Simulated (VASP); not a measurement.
# YSi2 (P6/mmm) in VASP: further runs

Runs on YSi2. Level: PBEsol. Tasks: single point.

Program: VASP 6.6.1. These are calculated values, not measurements. Logs are shortened: lines on timing, memory, paths and dates and some standing lists are left out, and cuts for length are marked.

### Step 1. The cell of the first run

It takes space group P6/mmm (No. 191, hexagonal). The conventional cell has a = 4.444 Å, b = 4.444 Å, c = 3.784 Å, α = 90.00°, β = 90.00°, γ = 120.00°. Y (site symmetry 6/mmm) has 12 Si at 3.19 Å and 2 Y at 3.78 Å within 4.2 Å. Si (site symmetry -6m2) has 3 Si at 2.57 Å and 6 Y at 3.19 Å within 3.4 Å.

### Step 2. Single point, PBEsol (21.57 Å³/atom)

INCAR reads:

```
PREC = Accurate
ENCUT = 520
EDIFF = 1E-7
ISMEAR = 1
SIGMA = 0.35
LREAL = F
LASPH = T
NELM = 100
ALGO = Normal
ISIF = 2
LWAVE = F
LCHARG = F
GGA = PS
NBANDS = 16
```

KPOINTS reads:

```
regular mesh
0
Gamma
  12 12 12
```

POSCAR reads:

```
YSi2
1.0
    4.4435687413      0.0000000000      0.0000000000
   -2.2217843706      3.8482434134      0.0000000000
    0.0000000000      0.0000000000      3.7836987832
Y Si
1 2
Direct
    0.0000000000      0.0000000000      0.0000000000
    0.3333333333      0.6666666667      0.5000000000
    0.6666666667      0.3333333333      0.5000000000
```

Potentials or basis: VASP PAW PBE potentials, release 64 (Y_sv, Si).

Started as:

```bash
cat potpaw_PBE.64/Y_sv/POTCAR potpaw_PBE.64/Si/POTCAR > POTCAR
mpirun -np 1 vasp_std > vasp.out
```

OUTCAR:

```text
PREC = Accurate
   ENCUT = 520
   EDIFF = 1E-7
   ISMEAR = 1
   LREAL = F
   LASPH = T
   NELM = 100
   ISIF = 2
   GGA = PS

 ion  position               nearest neighbor table
   1  0.000  0.000  0.000-   2 3.19   3 3.19   2 3.19   3 3.19   2 3.19   2 3.19   3 3.19   3 3.19
                             3 3.19   3 3.19   2 3.19   2 3.19
   2  0.333  0.667  0.500-   3 2.57   3 2.57   3 2.57   1 3.19   1 3.19   1 3.19   1 3.19   1 3.19
                             1 3.19
   3  0.667  0.333  0.500-   2 2.57   2 2.57   2 2.57   1 3.19   1 3.19   1 3.19   1 3.19   1 3.19
                             1 3.19

  LATTYP: Found a hexagonal cell.
 ALAT       =     4.4435687413
 C/A-ratio  =     0.8515000000

  Lattice vectors:

 A1 = (   4.4435687413,   0.0000000000,   0.0000000000)
 A2 = (  -2.2217843706,   3.8482434134,   0.0000000000)
 A3 = (   0.0000000000,   0.0000000000,   3.7836987832)

Analysis of symmetry for initial positions (statically):
=====================================================================
 Subroutine PRICEL returns:
 Original cell was already a primitive cell.

 Routine SETGRP: Setting up the symmetry group for a
 hexagonal supercell.

 Subroutine GETGRP returns: Found 24 space group operations
 (whereof 24 operations were pure point group operations)
 out of a pool of 24 trial point group operations.

The static configuration has the point symmetry D_6h.

Analysis of symmetry for dynamics (positions and initial velocities):
=====================================================================
 Subroutine PRICEL returns:
 Original cell was already a primitive cell.

 Routine SETGRP: Setting up the symmetry group for a
 hexagonal supercell.

 Subroutine GETGRP returns: Found 24 space group operations
 (whereof 24 operations were pure point group operations)
 out of a pool of 24 trial point group operations.

The dynamic configuration has the point symmetry D_6h.

 Subroutine INISYM returns: Found 24 space group operations
 (whereof 24 operations are pure point group operations),
 and found     1 'primitive' translations

----------------------------------------------------------------------------------------

                                     Primitive cell

  volume of cell :      64.7010

  direct lattice vectors                    reciprocal lattice vectors
     4.443568741  0.000000000  0.000000000     0.225044341  0.129929411  0.000000000
    -2.221784371  3.848243413  0.000000000     0.000000000  0.259858822  0.000000000
     0.000000000  0.000000000  3.783698783     0.000000000  0.000000000  0.264291651

  length of vectors
     4.443568741  4.443568741  3.783698783     0.259858822  0.259858822  0.264291651

  position of ions in fractional coordinates (direct lattice)
     0.000000000  0.000000000  0.000000000
     0.333333333  0.666666667  0.500000000
     0.666666667  0.333333333  0.500000000

  ion indices of the primitive-cell ions
   primitive index   ion index
                 1           1
                 2           2
                 3           3

----------------------------------------------------------------------------------------

 KPOINTS: regular mesh

Automatic generation of k-mesh.
 Grid dimensions read from file:
 generate k-points for:   12   12   12

 Generating k-lattice:

  Cartesian coordinates                     Fractional coordinates (reciprocal lattice)
     0.018753695  0.010827451  0.000000000     0.083333333  0.000000000  0.000000000
     0.000000000  0.021654902  0.000000000     0.000000000  0.083333333  0.000000000
     0.000000000  0.000000000  0.022024304     0.000000000  0.000000000  0.083333333

  Length of vectors
     0.021654902  0.021654902  0.022024304

  Shift w.r.t. Gamma in fractional coordinates (k-lattice)
     0.000000000  0.000000000  0.000000000

 Subroutine IBZKPT returns following result:
 ===========================================

 Found    133 irreducible k-points:

 Following reciprocal coordinates:
            Coordinates               Weight
  0.000000  0.000000  0.000000      1.000000
  0.083333 -0.000000  0.000000      6.000000
  0.166667 -0.000000  0.000000      6.000000
  0.250000 -0.000000  0.000000      6.000000
  0.333333  0.000000  0.000000      6.000000
  0.416667  0.000000  0.000000      6.000000
[... 16 lines left out ...]
  0.250000 -0.000000  0.083333     12.000000
  0.333333  0.000000  0.083333     12.000000
 [... further k-points ...]
   k-points           NKPTS =    133   k-points in BZ     NKDIM =    133   number of bands    NBANDS=     16
   number of dos      NEDOS =    301   number of ions     NIONS =      3
   total plane-waves  NPLWV =  36288
   dimension x,y,z NGX =    36 NGY =   36 NGZ =   28
   dimension x,y,z NGXF=    72 NGYF=   72 NGZF=   56
   ions per type =               1   2
   NGX,Y,Z   is equivalent  to a cutoff of  13.47, 13.47, 12.30 a.u.
   NGXF,Y,Z  is equivalent  to a cutoff of  26.94, 26.94, 24.60 a.u.
 SYSTEM =  unknown system
   PREC   = accura    normal or accurate (medium, high low for compatibility)
   ISTART =      0    job   : 0-new  1-cont  2-samecut
   ICHARG =      2    charge: 1-file 2-atom 10-const
   ISPIN  =      1    spin polarized calculation?
   LNONCOLLINEAR =      F non collinear calculations
   LSORBIT =      F    spin-orbit coupling
   LASPH  =      T    aspherical Exc in radial PAW
   ENCUT  =  520.0 eV  38.22 Ry    6.18 a.u.   8.26  8.26  7.04*2*pi/ulx,y,z
   NELM   =    100;   NELMIN=  2; NELMDL= -5     # of ELM steps
   EDIFF  = 0.1E-06   stopping-criterion for ELM
   LREAL  =      F    real-space projection
   EDIFFG = 0.1E-05   stopping-criterion for IOM
   NSW    =      0    number of steps for IOM
   IBRION =     -1    ionic relax: 0-MD 1-quasi-New 2-CG
   NFREE  =      0    steps in history (QN), initial steepest desc. (CG)
   ISIF   =      2    stress and relaxation
   ISYM   =      2    0-nonsym 1-usesym 2-fastsym
   POTIM  = 0.5000    time-step for ionic-motion
   TEBEG  =    0.0;   TEEND  =   0.0 temperature during run
   PSTRESS=    0.0 pullay stress
   NELECT =      19.0000    total number of electrons
   NUPDOWN=      -1.0000    fix difference up-down
   EMIN   =  10.00;   EMAX   =-10.00  energy-range for DOS
   EFERMI =   0.00;   METHOD = LEGACY
   ISMEAR =     1;   SIGMA  =   0.35  broadening in eV -4-tet -1-fermi 0-gaus
   EFERMI_NEDOS =   21; number of points for ismear=-14 and -15
   IALGO  =     38    algorithm
   IMIX   =      4    mixing-type and parameters
     AMIX     =   0.40;   BMIX     =  1.00
     AMIX_MAG =   1.60;   BMIX_MAG =  1.00
  volume/ion in A,a.u.               =      21.57       145.54
  Fermi-wavevector in a.u.,A,eV,Ry     =   1.088151  2.056307 16.110276  1.184072
  Thomas-Fermi vector in A             =   2.224326
   LORBIT       =      0    0 simple, 1 ext, 2 COOP (PROOUT), +10 PAW based schemes
   GGA     = PS    functional components
   LHFCALC =     F    Hartree Fock is set to
   AEXX    =    0.0000 exact exchange contribution
   IVDW    =     0    specifies the selected vdW correction
   LEPSILON=     F    determine dielectric tensor
   LRPA    =     F    only Hartree local field effects (RPA)
 non-spin polarized calculation
 Methfessel and Paxton  Order N= 1 SIGMA  =   0.35
  energy-cutoff  :      520.00
  volume of cell :       64.70
 maximum number of plane-waves:      1778
 NGX is ok and might be reduce to    36
   NGX = 17   NGY = 17   NGZ = 15

 number of electron      19.0000000 magnetization

 Free energy of the ion-electron system (eV)
  ---------------------------------------------------
  ext. energy  EPLUGINS =         0.00000000
  ---------------------------------------------------
  free energy    TOTEN  =       -19.67102252 eV

  energy without entropy =      -19.66811432  energy(sigma->0) =      -19.67005312

 E-fermi :   5.7532     XC(G=0): -10.1895

 val. band max:        5.7525100208   @ k =   0.1667   0.0833   0.3333
 cond. band min:       5.7613851233   @ k =   0.1667   0.1667   0.2500
 fundamental gap:      0.0088751025
 Fermi energy:         5.7532158383

 k-point     1 :       0.0000    0.0000    0.0000
  band No.  band energies     occupation
      1     -37.0330      2.00000
      2     -17.0465      2.00000
      3     -17.0465      2.00000
      4     -16.9326      2.00000
      5      -5.1535      2.00000
      6       2.5597      2.00000
[... 8 lines left out ...]
     15       9.4759     -0.00000
     16       9.8742     -0.00000

 k-point     2 :       0.0833   -0.0000    0.0000
  band No.  band energies     occupation
      1     -37.0329      2.00000
      2     -17.0513      2.00000
      3     -17.0476      2.00000
      4     -16.9321      2.00000
      5      -5.0819      2.00000
      6       1.7190      2.00000
[... 8 lines left out ...]
     15       9.6426     -0.00000
     16       9.9916     -0.00000

 k-point     3 :       0.1667   -0.0000    0.0000
  band No.  band energies     occupation
      1     -37.0324      2.00000
      2     -17.0645      2.00000
      3     -17.0505      2.00000
      4     -16.9307      2.00000
      5      -4.8703      2.00000
      6       0.7221      2.00000
[... 8 lines left out ...]
     15       9.6009     -0.00000
     16      10.2154     -0.00000

 k-point     4 :       0.2500   -0.0000    0.0000
  band No.  band energies     occupation
      1     -37.0317      2.00000
      2     -17.0823      2.00000
      3     -17.0545      2.00000
      4     -16.9287      2.00000
      5      -4.5287      2.00000
      6      -0.2141      2.00000
[... 8 lines left out ...]
     15       9.4676     -0.00000
     16      10.3750     -0.00000

 k-point     5 :       0.3333    0.0000    0.0000
  band No.  band energies     occupation
      1     -37.0310      2.00000
      2     -17.1000      2.00000
      3     -17.0585      2.00000
      4     -16.9267      2.00000
      5      -4.0757      2.00000
      6      -1.0779      2.00000
[... 8 lines left out ...]
     15       9.3883     -0.00000
     16      10.6788     -0.00000

 k-point     6 :       0.4167    0.0000    0.0000
  band No.  band energies     occupation
      1     -37.0305      2.00000
      2     -17.1128      2.00000
      3     -17.0614      2.00000
      4     -16.9253      2.00000
      5      -3.5548      2.00000
      6      -1.8389      2.00000
[... 8 lines left out ...]
     15       9.8999     -0.00000
     16      10.4112     -0.00000

 k-point     7 :       0.5000   -0.0000    0.0000
  band No.  band energies     occupation
      1     -37.0304      2.00000
      2     -17.1175      2.00000
      3     -17.0625      2.00000
      4     -16.9247      2.00000
      5      -3.2059      2.00000
      6      -2.2669      2.00000
[... 8 lines left out ...]
     15       9.5174     -0.00000
     16      11.8279     -0.00000

 k-point     8 :       0.0833    0.0833    0.0000
  band No.  band energies     occupation
      1     -37.0325      2.00000
      2     -17.0601      2.00000
      3     -17.0498      2.00000
      4     -16.9311      2.00000
      5      -4.9403      2.00000
      6       0.9970      2.00000
[... 8 lines left out ...]
     15       9.7275     -0.00000
     16      10.0104     -0.00000

 k-point     9 :       0.1667    0.0833    0.0000
  band No.  band energies     occupation
      1     -37.0319      2.00000
      2     -17.0749      2.00000
      3     -17.0539      2.00000
      4     -16.9294      2.00000
      5      -4.6636      2.00000
      6       0.1435      2.00000
[... 8 lines left out ...]
     15       9.6407     -0.00000
     16      10.1195     -0.00000
[... 172 lines left out ...]
 k-point    19 :       0.3333    0.3333    0.0000
  band No.  band energies     occupation
      1     -37.0300      2.00000
      2     -17.0955      2.00000
      3     -17.0955      2.00000
      4     -16.9238      2.00000
      5      -2.5413      2.00000
      6      -2.5413      2.00000
[... 8 lines left out ...]
     15      10.8465     -0.00000
     16      11.1890     -0.00000

 k-point    20 :       0.0000    0.0000    0.0833
  band No.  band energies     occupation
      1     -37.0323      2.00000
      2     -17.0449      2.00000
      3     -17.0449      2.00000
      4     -16.9474      2.00000
      5      -5.0925      2.00000
      6       2.6129      2.00000
[... 8 lines left out ...]
     15       9.5680     -0.00000
     16       9.5680     -0.00000

 k-point    21 :       0.0833   -0.0000    0.0833
  band No.  band energies     occupation
      1     -37.0321      2.00000
      2     -17.0497      2.00000
      3     -17.0460      2.00000
      4     -16.9468      2.00000
      5      -5.0222      2.00000
      6       1.7695      2.00000
[... 8 lines left out ...]
     15       9.4048     -0.00000
     16       9.6902     -0.00000

 k-point    22 :       0.1667   -0.0000    0.0833
  band No.  band energies     occupation
      1     -37.0316      2.00000
      2     -17.0627      2.00000
      3     -17.0489      2.00000
      4     -16.9452      2.00000
      5      -4.8143      2.00000
      6       0.7679      2.00000
[... 8 lines left out ...]
     15       9.3114     -0.00000
     16      10.0460     -0.00000

 k-point    23 :       0.2500   -0.0000    0.0833
  band No.  band energies     occupation
      1     -37.0309      2.00000
      2     -17.0803      2.00000
      3     -17.0529      2.00000
      4     -16.9429      2.00000
      5      -4.4789      2.00000
      6      -0.1722      2.00000
[... 8 lines left out ...]
     15       9.6712     -0.00000
     16      10.2439     -0.00000

 k-point    24 :       0.3333    0.0000    0.0833
  band No.  band energies     occupation
      1     -37.0303      2.00000
      2     -17.0978      2.00000
      3     -17.0568      2.00000
      4     -16.9407      2.00000
      5      -4.0345      2.00000
      6      -1.0366      2.00000
[... 8 lines left out ...]
     15       9.9939     -0.00000
     16      10.3229     -0.00000

 [... further k-points ...]
[... 5 lines left out ...]
  --------------------------------------------------------------------------------------
  -------------------------------------------------------------------------------------
  Total       -5.5127749     -5.5127749     -1.3815756     -0.0000000     -0.0000000     -0.0000000
  in kB     -136.5116909   -136.5116909    -34.2116684     -0.0000000     -0.0000000     -0.0000000
  external PRESSURE =    -102.4116834 kB  Pullay stress =       0.0000000 kB

 VOLUME and BASIS-vectors are now :
 -----------------------------------------------------------------------------
  energy-cutoff  :      520.00
  volume of cell :       64.70
      direct lattice vectors                 reciprocal lattice vectors
     4.443568741  0.000000000  0.000000000     0.225044341  0.129929411  0.000000000
    -2.221784371  3.848243413  0.000000000     0.000000000  0.259858822  0.000000000
     0.000000000  0.000000000  3.783698783     0.000000000  0.000000000  0.264291651

 POSITION                                       TOTAL-FORCE (eV/Angst)
 -----------------------------------------------------------------------------------
      0.00000      0.00000      0.00000        -0.000000      0.000000      0.000000
     -0.00000      2.56550      1.89185        -0.000000      0.000000      0.000000
      2.22178      1.28275      1.89185         0.000000     -0.000000     -0.000000
 -----------------------------------------------------------------------------------
    total drift:                               -0.000000     -0.000000     -0.000000

  FREE ENERGIE OF THE ION-ELECTRON SYSTEM (eV)
  ---------------------------------------------------
  free  energy   TOTEN  =       -19.6710225180 eV

  energy  without entropy=      -19.6681143213  energy(sigma->0) =      -19.67005312
```

Run time: 59 s. Hardware: 1 thread of Intel Xeon 6975P-C (Granite Rapids), shared host; peak memory 0.3 GiB.

Results:

* Free energy: -19.6710 eV
* Pressure: -10.2 GPa
* Band gap on the k mesh: zero (an odd number of electrons rules out a gap without spin polarisation)

Caveat: the cell stands under tension; so wide a smearing shifts energies and pressures; the PAW data sets were made with another functional, which shifts forces and pressure a little.

(Part 1 of 4 ends here.)
